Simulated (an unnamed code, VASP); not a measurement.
# Cross-check of AlN between VASP and the unnamed code

One calculation is typed for both programs; each brings its own data sets. How far apart do they land? Of the first pair: The cell is taken from a series of runs on this material, whose earlier steps may have relaxed, scaled, displaced or heated it; both programs get it as it stands.

Calculated with the unnamed code; plane waves, with VASP 6.6.1 beside it; r2SCAN.

## 1. Set-up

Symmetry: Fm-3m, No. 225, cubic system. The conventional cell has a = 4.037 Å, b = 4.037 Å, c = 4.037 Å, α = 90.00°, β = 90.00°, γ = 90.00°. Nearest to Al lie 6 N at 2.02 Å. Nearest to N lie 6 Al at 2.02 Å. Farther neighbours and most contacts between anions are not listed.

Coordinates:

```xyz
2
Lattice="0.0000 2.0183 2.0183 2.0183 0.0000 2.0183 2.0183 2.0183 0.0000" Properties=species:S:1:pos:R:3 pbc="T T T"
Al    2.0183    2.0183    2.0183
N     0.0000    0.0000    0.0000
```

## 2. VASP: relaxation of cell and atoms, r2SCAN, pair 1

The relaxed volume is the usual yardstick between codes: in a stiff, nearly cubic crystal its relative difference is about their pressure difference at one cell divided by the bulk modulus.

Lines of VASP's logs that name or quote its potential files are left out.

File INCAR:

```
SYSTEM = AlN
PREC = Accurate
ENCUT = 660
EDIFF = 1E-07
NELM = 120
ISMEAR = 0
SIGMA = 0.01
LREAL = .FALSE.
ALGO = Normal
METAGGA = R2SCAN
LASPH = .TRUE.
NBANDS = 10
LORBIT = 11
LWAVE = .FALSE.
LCHARG = .FALSE.
ISIF = 3
IBRION = 2
NSW = 80
EDIFFG = -0.005
GGA_COMPAT = .FALSE.
NELMIN = 4
EFERMI = MIDGAP
LMIXTAU = .TRUE.
```

File POSCAR:

```
AlN
1.0
    0.0000000000      2.0182880000      2.0182880000
    2.0182880000      0.0000000000      2.0182880000
    2.0182880000      2.0182880000      0.0000000000
Al N
1 1
Direct
    0.5000000000      0.5000000000      0.5000000000
    0.0000000000      0.0000000000      0.0000000000
```

File KPOINTS:

```
Automatic mesh
0
Gamma
8 8 8
0 0 0
```

The projector-augmented-wave data sets are Al and N (PBE family, release 64).

Command:

```sh
$ mpirun -np 1 vasp_std
```

Numbers of over 12 decimals in the logs are rounded to 6 here.

What it wrote:

```text
[banner, memory and clock lines left out]
running    1 mpi-ranks, on    1 nodes
 distrk:  each k-point on    1 cores,    1 groups
 distr:  one band on    1 cores,    1 groups

 POSCAR found type information on POSCAR AlN
 POSCAR found :  2 types and       2 ions
|                                                                             |
|               ----> ADVICE to this user running VASP <----                  |
|                                                                             |
|     You enforced a specific xc type in the INCAR file but a different       |
|     [... a line on the potential file left out ...]
|     I HOPE YOU KNOW WHAT YOU ARE DOING!                                     |
|                                                                             |

 LDA part: xc-table for (None), standard interpolation
 POSCAR, INCAR and KPOINTS ok, starting setup
 FFT: planning ... GRIDC
 FFT: planning ... GRID_SOFT
 FFT: planning ... GRID
 WAVECAR not read
 entering main loop
       N       E                     dE             d eps       ncg     rms          rms(c)
DAV:   1     0.624143727699E+01    0.62414E+01   -0.49317E+03   580   0.930E+02
DAV:   2    -0.217133714423E+02   -0.27955E+02   -0.26719E+02   738   0.171E+02
DAV:   3    -0.225536083499E+02   -0.84024E+00   -0.83889E+00   720   0.254E+01
DAV:   4    -0.225567875429E+02   -0.31792E-02   -0.31790E-02   680   0.164E+00
DAV:   5    -0.225568149252E+02   -0.27382E-04   -0.27382E-04   698   0.157E-01    0.792E+00
DAV:   6    -0.185504812471E+02    0.40063E+01   -0.48662E+00   606   0.146E+01    0.382E+00
DAV:   7    -0.190236292798E+02   -0.47315E+00   -0.12093E+00   662   0.763E+00    0.193E+00
DAV:   8    -0.183883230420E+02    0.63531E+00   -0.94418E-01   590   0.627E+00    0.162E+00
DAV:   9    -0.189019474181E+02   -0.51362E+00   -0.15646E-01   580   0.386E+00    0.654E-01
DAV:  10    -0.188988010603E+02    0.31464E-02   -0.44440E-02   626   0.155E+00    0.285E-01
DAV:  11    -0.188925477798E+02    0.62533E-02   -0.31019E-03   588   0.633E-01    0.139E-01
DAV:  12    -0.188973341801E+02   -0.47864E-02   -0.43754E-03   582   0.612E-01    0.457E-02
DAV:  13    -0.188960108220E+02    0.13234E-02   -0.29649E-04   608   0.167E-01    0.143E-02
DAV:  14    -0.188960512484E+02   -0.40426E-04   -0.20677E-05   622   0.582E-02    0.144E-02
DAV:  15    -0.188960511960E+02    0.52397E-07   -0.52405E-06   654   0.229E-02    0.550E-03
DAV:  16    -0.188960625882E+02   -0.11392E-04   -0.86322E-06   588   0.375E-02    0.336E-03
DAV:  17    -0.188960649960E+02   -0.24078E-05   -0.11865E-06   644   0.890E-03    0.152E-03
DAV:  18    -0.188960650032E+02   -0.71458E-08   -0.73078E-08   320   0.249E-03
   1 F= -.18896065E+02 E0= -.18896065E+02  d E =-.188961E+02
[...]
2 F= -.18896094E+02 E0= -.18896094E+02  d E =-.291209E-04
[...]
3 F= -.18896120E+02 E0= -.18896120E+02  d E =-.554881E-04
 curvature:  -0.23 expect dE=-0.241E-05 dE for cont linesearch -0.241E-05
 ZBRENT: interpolating
 opt :   0.5015  next Energy=   -18.896123 (dE=-0.581E-04)
 bond charge predicted
       N       E                     dE             d eps       ncg     rms          rms(c)
DAV:   1    -0.188961264553E+02   -0.59943E-05   -0.93936E-05   594   0.784E-02    0.135E-02
DAV:   2    -0.188961186394E+02    0.78159E-05   -0.17089E-05   630   0.291E-02    0.403E-03
DAV:   3    -0.188961210028E+02   -0.23634E-05   -0.12489E-06   604   0.102E-02    0.107E-03
DAV:   4    -0.188961181529E+02    0.28499E-05   -0.14619E-07   412   0.375E-03    0.448E-04
DAV:   5    -0.188961206349E+02   -0.24821E-05   -0.91886E-08   298   0.279E-03    0.212E-04
DAV:   6    -0.188961186950E+02    0.19399E-05   -0.11574E-08   296   0.136E-03    0.148E-04
DAV:   7    -0.188961194712E+02   -0.77625E-06   -0.44818E-09   296   0.622E-04    0.132E-04
DAV:   8    -0.188961194193E+02    0.51978E-07   -0.22776E-10   296   0.152E-04
   4 F= -.18896119E+02 E0= -.18896119E+02  d E =-.544161E-04
 curvature:  -0.25 expect dE=-0.512E-08 dE for cont linesearch -0.512E-08
 trial: gam=-0.01141 g(F)=  0.479E-60 g(S)=  0.204E-07 ort = 0.177E-05 (trialstep = 0.900E+00)
 search vector abs. value=  0.103E-09
 reached required accuracy - stopping structural energy minimisation
```

Parts of OUTCAR (step 2):

```text
ion  position               nearest neighbor table
   1  0.500  0.500  0.500-   2 2.02   2 2.02   2 2.02   2 2.02   2 2.02   2 2.02
   2  0.000  0.000  0.000-   1 2.02   1 2.02   1 2.02   1 2.02   1 2.02   1 2.02

  LATTYP: Found a face centered cubic cell.
 ALAT       =     4.0365760000

 Subroutine GETGRP returns: Found 48 space group operations
 (whereof 48 operations were pure point group operations)

The static configuration has the point symmetry O_h .

 Found     29 irreducible k-points:

   k-points           NKPTS =     29   k-points in BZ     NKDIM =     29   number of bands    NBANDS=     10

   dimension x,y,z NGX =    24 NGY =   24 NGZ =   24
   dimension x,y,z NGXF=    48 NGYF=   48 NGZF=   48

   ENCUT  =  660.0 eV  48.51 Ry    6.96 a.u.   5.98  5.98  5.98*2*pi/ulx,y,z

   NELECT =       8.0000    total number of electrons

 k-points in reciprocal lattice and weights: Automatic mesh
   0.00000000  0.00000000  0.00000000       0.002
   0.12500000  0.00000000  0.00000000       0.016
   0.25000000  0.00000000  0.00000000       0.016
   0.37500000  0.00000000  0.00000000       0.016
   0.50000000  0.00000000  0.00000000       0.008
   0.12500000  0.12500000  0.00000000       0.012
   0.25000000  0.12500000  0.00000000       0.047
   0.37500000  0.12500000  0.00000000       0.047
   0.50000000  0.12500000  0.00000000       0.047
[...]
-0.37500000  0.50000000  0.12500000       0.023
  -0.25000000  0.50000000  0.25000000       0.012

 average (electrostatic) potential at core
       1 -72.0621       2 -59.6548

 E-fermi :  12.6358

 k-point     1 :       0.0000    0.0000    0.0000
  band No.  band energies     occupation
      1      -8.6032      2.00000
      2       9.8596      2.00000
      3       9.8596      2.00000
      4       9.8596      2.00000
      5      16.4774      0.00000
      6      22.7936      0.00000
      7      22.7936      0.00000
      8      22.7936      0.00000
      9      28.4880      0.00000
    ...

 k-point     2 :       0.1250    0.0000    0.0000
  band No.  band energies     occupation
      1      -8.2765      2.00000
      2       8.3374      2.00000
      3       9.6590      2.00000
      4       9.6590      2.00000
      5      17.3400      0.00000
      6      21.7362      0.00000
      7      23.2581      0.00000
      8      23.2581      0.00000
      9      26.8006      0.00000
    ...

 k-point     3 :       0.2500    0.0000    0.0000
  band No.  band energies     occupation
      1      -7.3518      2.00000
      2       5.4069      2.00000
      3       9.2224      2.00000
      4       9.2224      2.00000
      5      17.6207      0.00000
      6      22.0859      0.00000
      7      23.1198      0.00000
      8      23.1198      0.00000
      9      27.1110      0.00000
    ...

  Total       -0.0005311     -0.0005311     -0.0005311      0.0000000      0.0000000      0.0000000
  in kB       -0.0518337     -0.0518337     -0.0518337      0.0000000      0.0000000      0.0000000
  external PRESSURE =      -0.0518337 kB  Pullay stress =       0.0000000 kB

  energy-cutoff  :      660.00
  volume of cell :       16.42
      direct lattice vectors                 reciprocal lattice vectors
     0.000000000  2.017164201  2.017164201    -0.247872731  0.247872731  0.247872731
     2.017164201  0.000000000  2.017164201     0.247872731 -0.247872731  0.247872731
     2.017164201  2.017164201  0.000000000     0.247872731  0.247872731 -0.247872731

 POSITION                                       TOTAL-FORCE (eV/Angst)
 -----------------------------------------------------------------------------------
      2.01716      2.01716      2.01716         0.000000      0.000000      0.000000
      0.00000      0.00000      0.00000        -0.000000     -0.000000     -0.000000
 -----------------------------------------------------------------------------------
    total drift:                                0.000000     -0.000000     -0.000000

  FREE ENERGIE OF THE ION-ELECTRON SYSTEM (eV)
  ---------------------------------------------------
  free  energy   TOTEN  =       -18.8961194193 eV

  energy  without entropy=      -18.8961194193  energy(sigma->0) =      -18.89611942

 reached required accuracy - stopping structural energy minimisation

 total charge
# of ion       s       p       d       tot
------------------------------------------
    1        0.310   0.410   0.000   0.721
    2        1.224   2.690   0.000   3.915
--------------------------------------------------
tot          1.535   3.100   0.000   4.635

[... 3 further parts left out ...]
```

## 3. The unnamed code: relaxation of cell and atoms, r2SCAN, pair 1

The unnamed code runs on its PAW soft_1 files.

The same cell, functional and mesh now go to the unnamed code.

File input.yaml:

```yaml
crystal:
  lattice:
    - [0.0, 2.0182883827, 2.0182883827]
    - [2.0182883827, 0.0, 2.0182883827]
    - [2.0182883827, 2.0182883827, 0.0]
  atoms:
    - { symbol: Al, position: [0.5, 0.5, 0.5] }
    - { symbol: "N", position: [0.0, 0.0, 0.0] }
kpoints:
  mp_grid: { grid: [8, 8, 8] }
hamiltonian:
  xc: r2scan
  pseudopotentials: { kind: paw, paw: { folder: soft_1 } }
scf:
  occupations: { method: fixed }
output:
  forces: true
  stress: true
  eigenvalues: true
basis:
  ecutwfc: 600.0
relax:
  adjacent_minimum: "off"
  f_tol: 0.001
  max_steps: 60
  cell: { stress_tol: 0.01 }
```

Command:

```sh
$ dft run input.yaml --threads 4 --pin off --max-ram 9216MiB --backend cpu --events-out ev --progress --plain --runs-dir out
```

What it wrote:

```text
Engine: dft, aarch64-unknown-linux-gnu
Pseudopotentials: kind: paw
Pseudopotential: Al, paw, valence charge 3, recommended cutoff 500 eV (meta_gga), soft_1/Al.paw
Pseudopotential: N, paw, valence charge 5, recommended cutoff 500 eV (meta_gga), soft_1/N.paw
Functional definition: r2SCAN
  parameter k0 = 0.174
  parameter k1 = 0.065
  parameter a1 = 4.9479
  exchange = r2scan_x(k0 = k0, k1 = k1, a1 = a1)
  correlation = r2scan_c
Crystal: 2 atoms, lattice volume = 16.443 Å³
Basis set: ecut = 600 eV, 537 PW (Γ), exchange–correlation on 96×96×96 points (64 copies of the dense FFT grid, shifted against one another)
Bands: 8, of which v1, the nominal top of the filled ones, is band 4 counted from 1 (3 counted from 0)
Symmetry: 48 space group operations
Space group: Fm-3m (ITA 225), of the structure as read, at distance tolerance 2.5e-5 Å
k-points: 29 of 512
Non-local potential: Al, projectors of the file, l = 0: 2, l = 1: 2, l = 2: 1
Non-local potential: N, projectors of the file, l = 0: 2, l = 1: 2, l = 2: 1
PAW form: soft (Blöchl's): semilocal exchange-correlation on the pseudo side does not see the compensation charge
PAW frozen core: Al, regenerated for the run's functional (the file was generated under x = pbe(κ = 0.804, μ = 0.219515), c = pbe(β = 0.066725))
PAW frozen core: N, regenerated for the run's functional (the file was generated under x = pbe(κ = 0.804, μ = 0.219515), c = pbe(β = 0.066725))
PAW one-centre angular grid: Al, 302 points (default); XC on 160 Gauss nodes
PAW one-centre angular grid: N, 302 points (default); XC on 160 Gauss nodes
Initial density: superposition of atomic densities (chi_scale 0.1, normalization cell, long waves kept (reshape's long-wave potential 0.00 eV rms))
Initial wavefunctions: pseudopotential atomic-orbital guess
Functional: x = r2scan, c = r2scan; τ floored in thin density (d = 2e-4 eV/Å³)
SCF iter   1: F=—  HF=-928.771021 eV  |F-HF|=—  |Δ(HF+E_count)|=         —  Δρ=1.30e-1  dr2=3.17e0  dr2_τ=4.54e-1  ethr=3.10e-3  ⟨swp⟩=4.0  Hψ=1393  notcnv=0  defer=46
preconditioner: auto → none  [insulator: Δε(μ)=6.819 eV  Ē_g=18.870 eV  n_scr=0 (ndim 8)  ℏωp=25.9 eV  f_vac=0.000  ε∞_Penn≈2.9]
SCF iter   2: F=—  HF=-928.143666 eV  |F-HF|=—  |Δ(HF+E_count)|=   6.27e-1  Δρ=5.46e-2  dr2=2.10e-1  dr2_τ=1.16e-1  ethr=3.10e-3  ⟨swp⟩=3.0  Hψ=728  notcnv=0  defer=31
SCF iter   3: F=—  HF=-928.150306 eV  |F-HF|=—  |Δ(HF+E_count)|=   6.64e-3  Δρ=2.22e-2  dr2=4.21e-2  dr2_τ=2.68e-3  ethr=2.63e-3  ⟨swp⟩=2.8  Hψ=394  notcnv=0  defer=51
SCF iter   4: F=—  HF=-928.157034 eV  |F-HF|=—  |Δ(HF+E_count)|=   6.73e-3  Δρ=3.29e-3  dr2=7.26e-4  dr2_τ=8.13e-5  ethr=5.26e-4  ⟨swp⟩=3.1  Hψ=433  notcnv=0  defer=53
SCF iter   5: F=—  HF=-928.157146 eV  |F-HF|=—  |Δ(HF+E_count)|=   1.12e-4  Δρ=4.16e-4  dr2=1.20e-5  dr2_τ=1.06e-6  ethr=9.07e-6  ⟨swp⟩=2.5  Hψ=332  notcnv=0  defer=53
SCF iter   6: F=—  HF=-928.157149 eV  |F-HF|=—  |Δ(HF+E_count)|=   3.10e-6  Δρ=1.52e-5  dr2=1.31e-8  dr2_τ=6.14e-9  ethr=1.25e-9  ⟨swp⟩=4.9  Hψ=1458  notcnv=0
SCF iter   7: F=-928.157149 eV  HF=-928.157149 eV  |F-HF|=4.18e-10  |Δ(HF+E_count)|=   1.36e-8  Δρ=2.28e-6  dr2=7.17e-10  dr2_τ=6.22e-11  ethr=1.64e-10  ⟨swp⟩=1.3  Hψ=723  notcnv=0
SCF 1 converged in 7 iterations: F = -928.157149 eV  dr2 = 7.17e-10
  greatest PAW one-centre occupation: 0.795 electrons in one spin orbital (limit 2), on the N atom at site 1 (counted from 0), in its partial waves of l = 0
relax step   1: F+E_penalty+E_count = -928.15714929 eV  Δ(F+E_penalty+E_count) = +0.000e0 eV  max|allowed force component| = 2.892e-30 eV/Å  Δτ_max = 0.0000 Å  P = -0.010 GPa  Ω = 16.443 Å³  (7 SCF iters, dr2 threshold 1.00e-7 eV, accepted)
Initial density: handed on by an earlier stage of this run
Initial wavefunctions: pseudopotential atomic-orbital guess (no wavefunctions were taken with the density)
iter 1 solved again at ethr=5.47e-9 eV; its pass at ethr=3.10e-3 eV (dr2=4.38e-7 eV) is discarded
SCF iter   1: F=—  HF=-928.157149 eV  |F-HF|=—  |Δ(HF+E_count)|=         —  Δρ=2.29e-6  dr2=7.27e-10  dr2_τ=6.36e-11  ethr=5.47e-9  ⟨swp⟩=3.0  Hψ=2115  notcnv=0  defer=43
preconditioner: auto → none  [insulator: Δε(μ)=5.524 eV  Ē_g=18.140 eV  n_scr=0 (ndim 8)  ℏωp=25.9 eV  f_vac=0.000  ε∞_Penn≈3.0]
SCF iter   2: F=—  HF=-928.157149 eV  |F-HF|=—  |Δ(HF+E_count)|=  2.57e-10  Δρ=5.11e-7  dr2=2.41e-11  dr2_τ=2.32e-11  ethr=9.08e-12  ⟨swp⟩=2.4  Hψ=332  notcnv=0  defer=43
SCF iter   3: F=—  HF=-928.157149 eV  |F-HF|=—  |Δ(HF+E_count)|=  1.22e-11  Δρ=2.29e-7  dr2=3.57e-12  dr2_τ=5.56e-13  ethr=1.00e-12  ⟨swp⟩=8.0  Hψ=1306  notcnv=0
SCF iter   4: F=-928.157149 eV  HF=-928.157149 eV  |F-HF|=7.96e-13  |Δ(HF+E_count)|=  7.96e-12  Δρ=4.27e-8  dr2=1.22e-13  dr2_τ=1.14e-14  ethr=1.00e-12  ⟨swp⟩=4.0  Hψ=695  notcnv=0
SCF 2 converged in 4 iterations: F = -928.157149 eV  dr2 = 1.22e-13
relax step   2: F+E_penalty+E_count = -928.15714929 eV  Δ(F+E_penalty+E_count) = -2.865e-10 eV  max|allowed force component| = 2.169e-30 eV/Å  Δτ_max = 0.0000 Å  P = -0.010 GPa  Ω = 16.443 Å³  stress off target by 9.91e-3 GPa  SCF on the basis re-selected at this cell (its energy is not comparable with the rows above)  (4 SCF iters)
basis re-selected at this cell: Δ(F+E_penalty+E_count) = -2.865e-10 eV, ΔP = -0.000 GPa vs the last step (what re-selecting the basis moved, of the pressure what is left beyond the Pulay correction that the steps carried, after the strain that the cell walked since its last selection, with what the two solves' SCF thresholds leave and, on support functions, any second-order correction that the steps lacked; it is no  [...]
SCF converged after 4 iterations
Free energy (F): -928.157149 eV
Harris-Foulkes:  -928.157149 eV  (|F-HF|=7.96e-13)
Internal energy: -928.157149 eV  (E = F + TS)
E sigma→0 (E₀):  -928.157149 eV
Fermi energy:    11.098577 eV
--- Per-component energies (eV) ---
  E_band       = 35.435087
  E_kinetic    = 161.603876
  E_local      = -155.968941  (includes V_loc(G=0)·N_el)
  E_nonlocal   = 42.354431
  E_hartree    = 62.684705
  E_xc         = -97.697878
  E_vxc        = -119.938413  (∫ρ·V_xc dr)
  E_paw        = -604.688608  (= ΣΔE_a)
  E_vpaw       = -24.336413  (= ΣTr[D̂ρ^β])
  E_aug_tail   = 0.000021  (compensation charges beyond the density's cutoff)
  E_vtau       = 6.351117  (kinetic-family band-sum trace: ∫τ·v_τ [+ j·A + Jᵃ·Aᵃ] dr)
  E_ewald      = -336.355083
  E_core_change = -0.089673  (= ΣΔE_core)
  E_smearing   = -0.000000  (= −TS)
  E_closure    = 0.000000  (closes the sum)
  Σ components = -928.157149   (vs F -928.157149, Δ=0.00e0)
--- Forces (eV/Å), atoms counted from 1 ---
  atom   1  Al     0.00000000    -0.00000000     0.00000000
  atom   2  N     -0.00000000     0.00000000    -0.00000000
  max |Σ_I F_I| component: 1.12e-30 eV/Å
--- Stress (GPa, compression-positive) ---
       -0.009908       0.000000       0.000000
        0.000000      -0.009908      -0.000000
        0.000000       0.000000      -0.009908
  P = ⅓ Tr σ = -0.0099 GPa (-0.099 kbar)
--- Band table (eV; the first three rows and the last of 29) ---
  k-point 0: bands = ["-7.3332", "11.0986", "11.0986", "11.0986", "17.6335", "24.0189", "24.0189", "24.0189"]
  k-point 1: bands = ["-7.0085", "9.5737", "10.9003", "10.9003", "18.5081", "22.9704", "24.4830", "24.4830"]
  k-point 2: bands = ["-6.0897", "6.6484", "10.4687", "10.4687", "18.8241", "23.3016", "24.3565", "24.3565"]
  k-point 28: bands = ["-2.9649", "5.2584", "5.2584", "7.1419", "20.1979", "22.7978", "22.7978", "24.4659"]
--- Relaxed structure (1 steps of the walk, 1 accepted, 1 SCFs on fresh bases) ---
  F+E_penalty+E_count = -928.15714929 eV   max|allowed force component| = 2.169e-30 eV/Å   (the final SCF, on the basis selected at the relaxed cell)
  cell:  # Å, volume = 16.4429 Å³
    - [0.0, 2.0182883827, 2.0182883827]
    - [2.0182883827, 0.0, 2.0182883827]
    - [2.0182883827, 2.0182883827, 0.0]
  atoms:
    - { symbol: Al, position: [0.500000, 0.500000, 0.500000] }
    - { symbol: N, position: [0.0, 0.0, 0.0] }
```

It took 0.99 s on 4 threads of Arm Neoverse V1, shared host; peak memory 0.32 GiB.

## 4. Comparison

Known differences besides the potentials themselves: VASP keeps PBE cores, the unnamed code makes them for the functional; fixed occupations in the unnamed code, narrow Gaussian smearing in VASP; the cutoff is 600 eV in the unnamed code and 660 eV in VASP; the unnamed code adds a Pulay correction to the stress that steers its cell, VASP none. Total energies have different zeros and are not compared.

Both answers:

```
                                         quantity  unnamed  VASP  difference
                                      volume (Å³)   16.44  16.42     +0.17 %
edge a after relaxation, in the typed setting (Å)   2.854  2.853     +0.06 %
```

(Continued in part 2 of 2.)

[Lines on the potential files, build, host, timing and source positions are cut from VASP's logs without a mark.]

[Logs are printed without paths, hosts, clocks, repeated set-up lines and the standing remarks that a program may print on its own settings, such as how far it seeks lower states.]

[Hosts, paths, dates, database ids (printed as entryN), source tags and the programs' standing remarks are cut or masked in the printed files.]

[VASP runs that did not converge can be left out without a line of their own.]
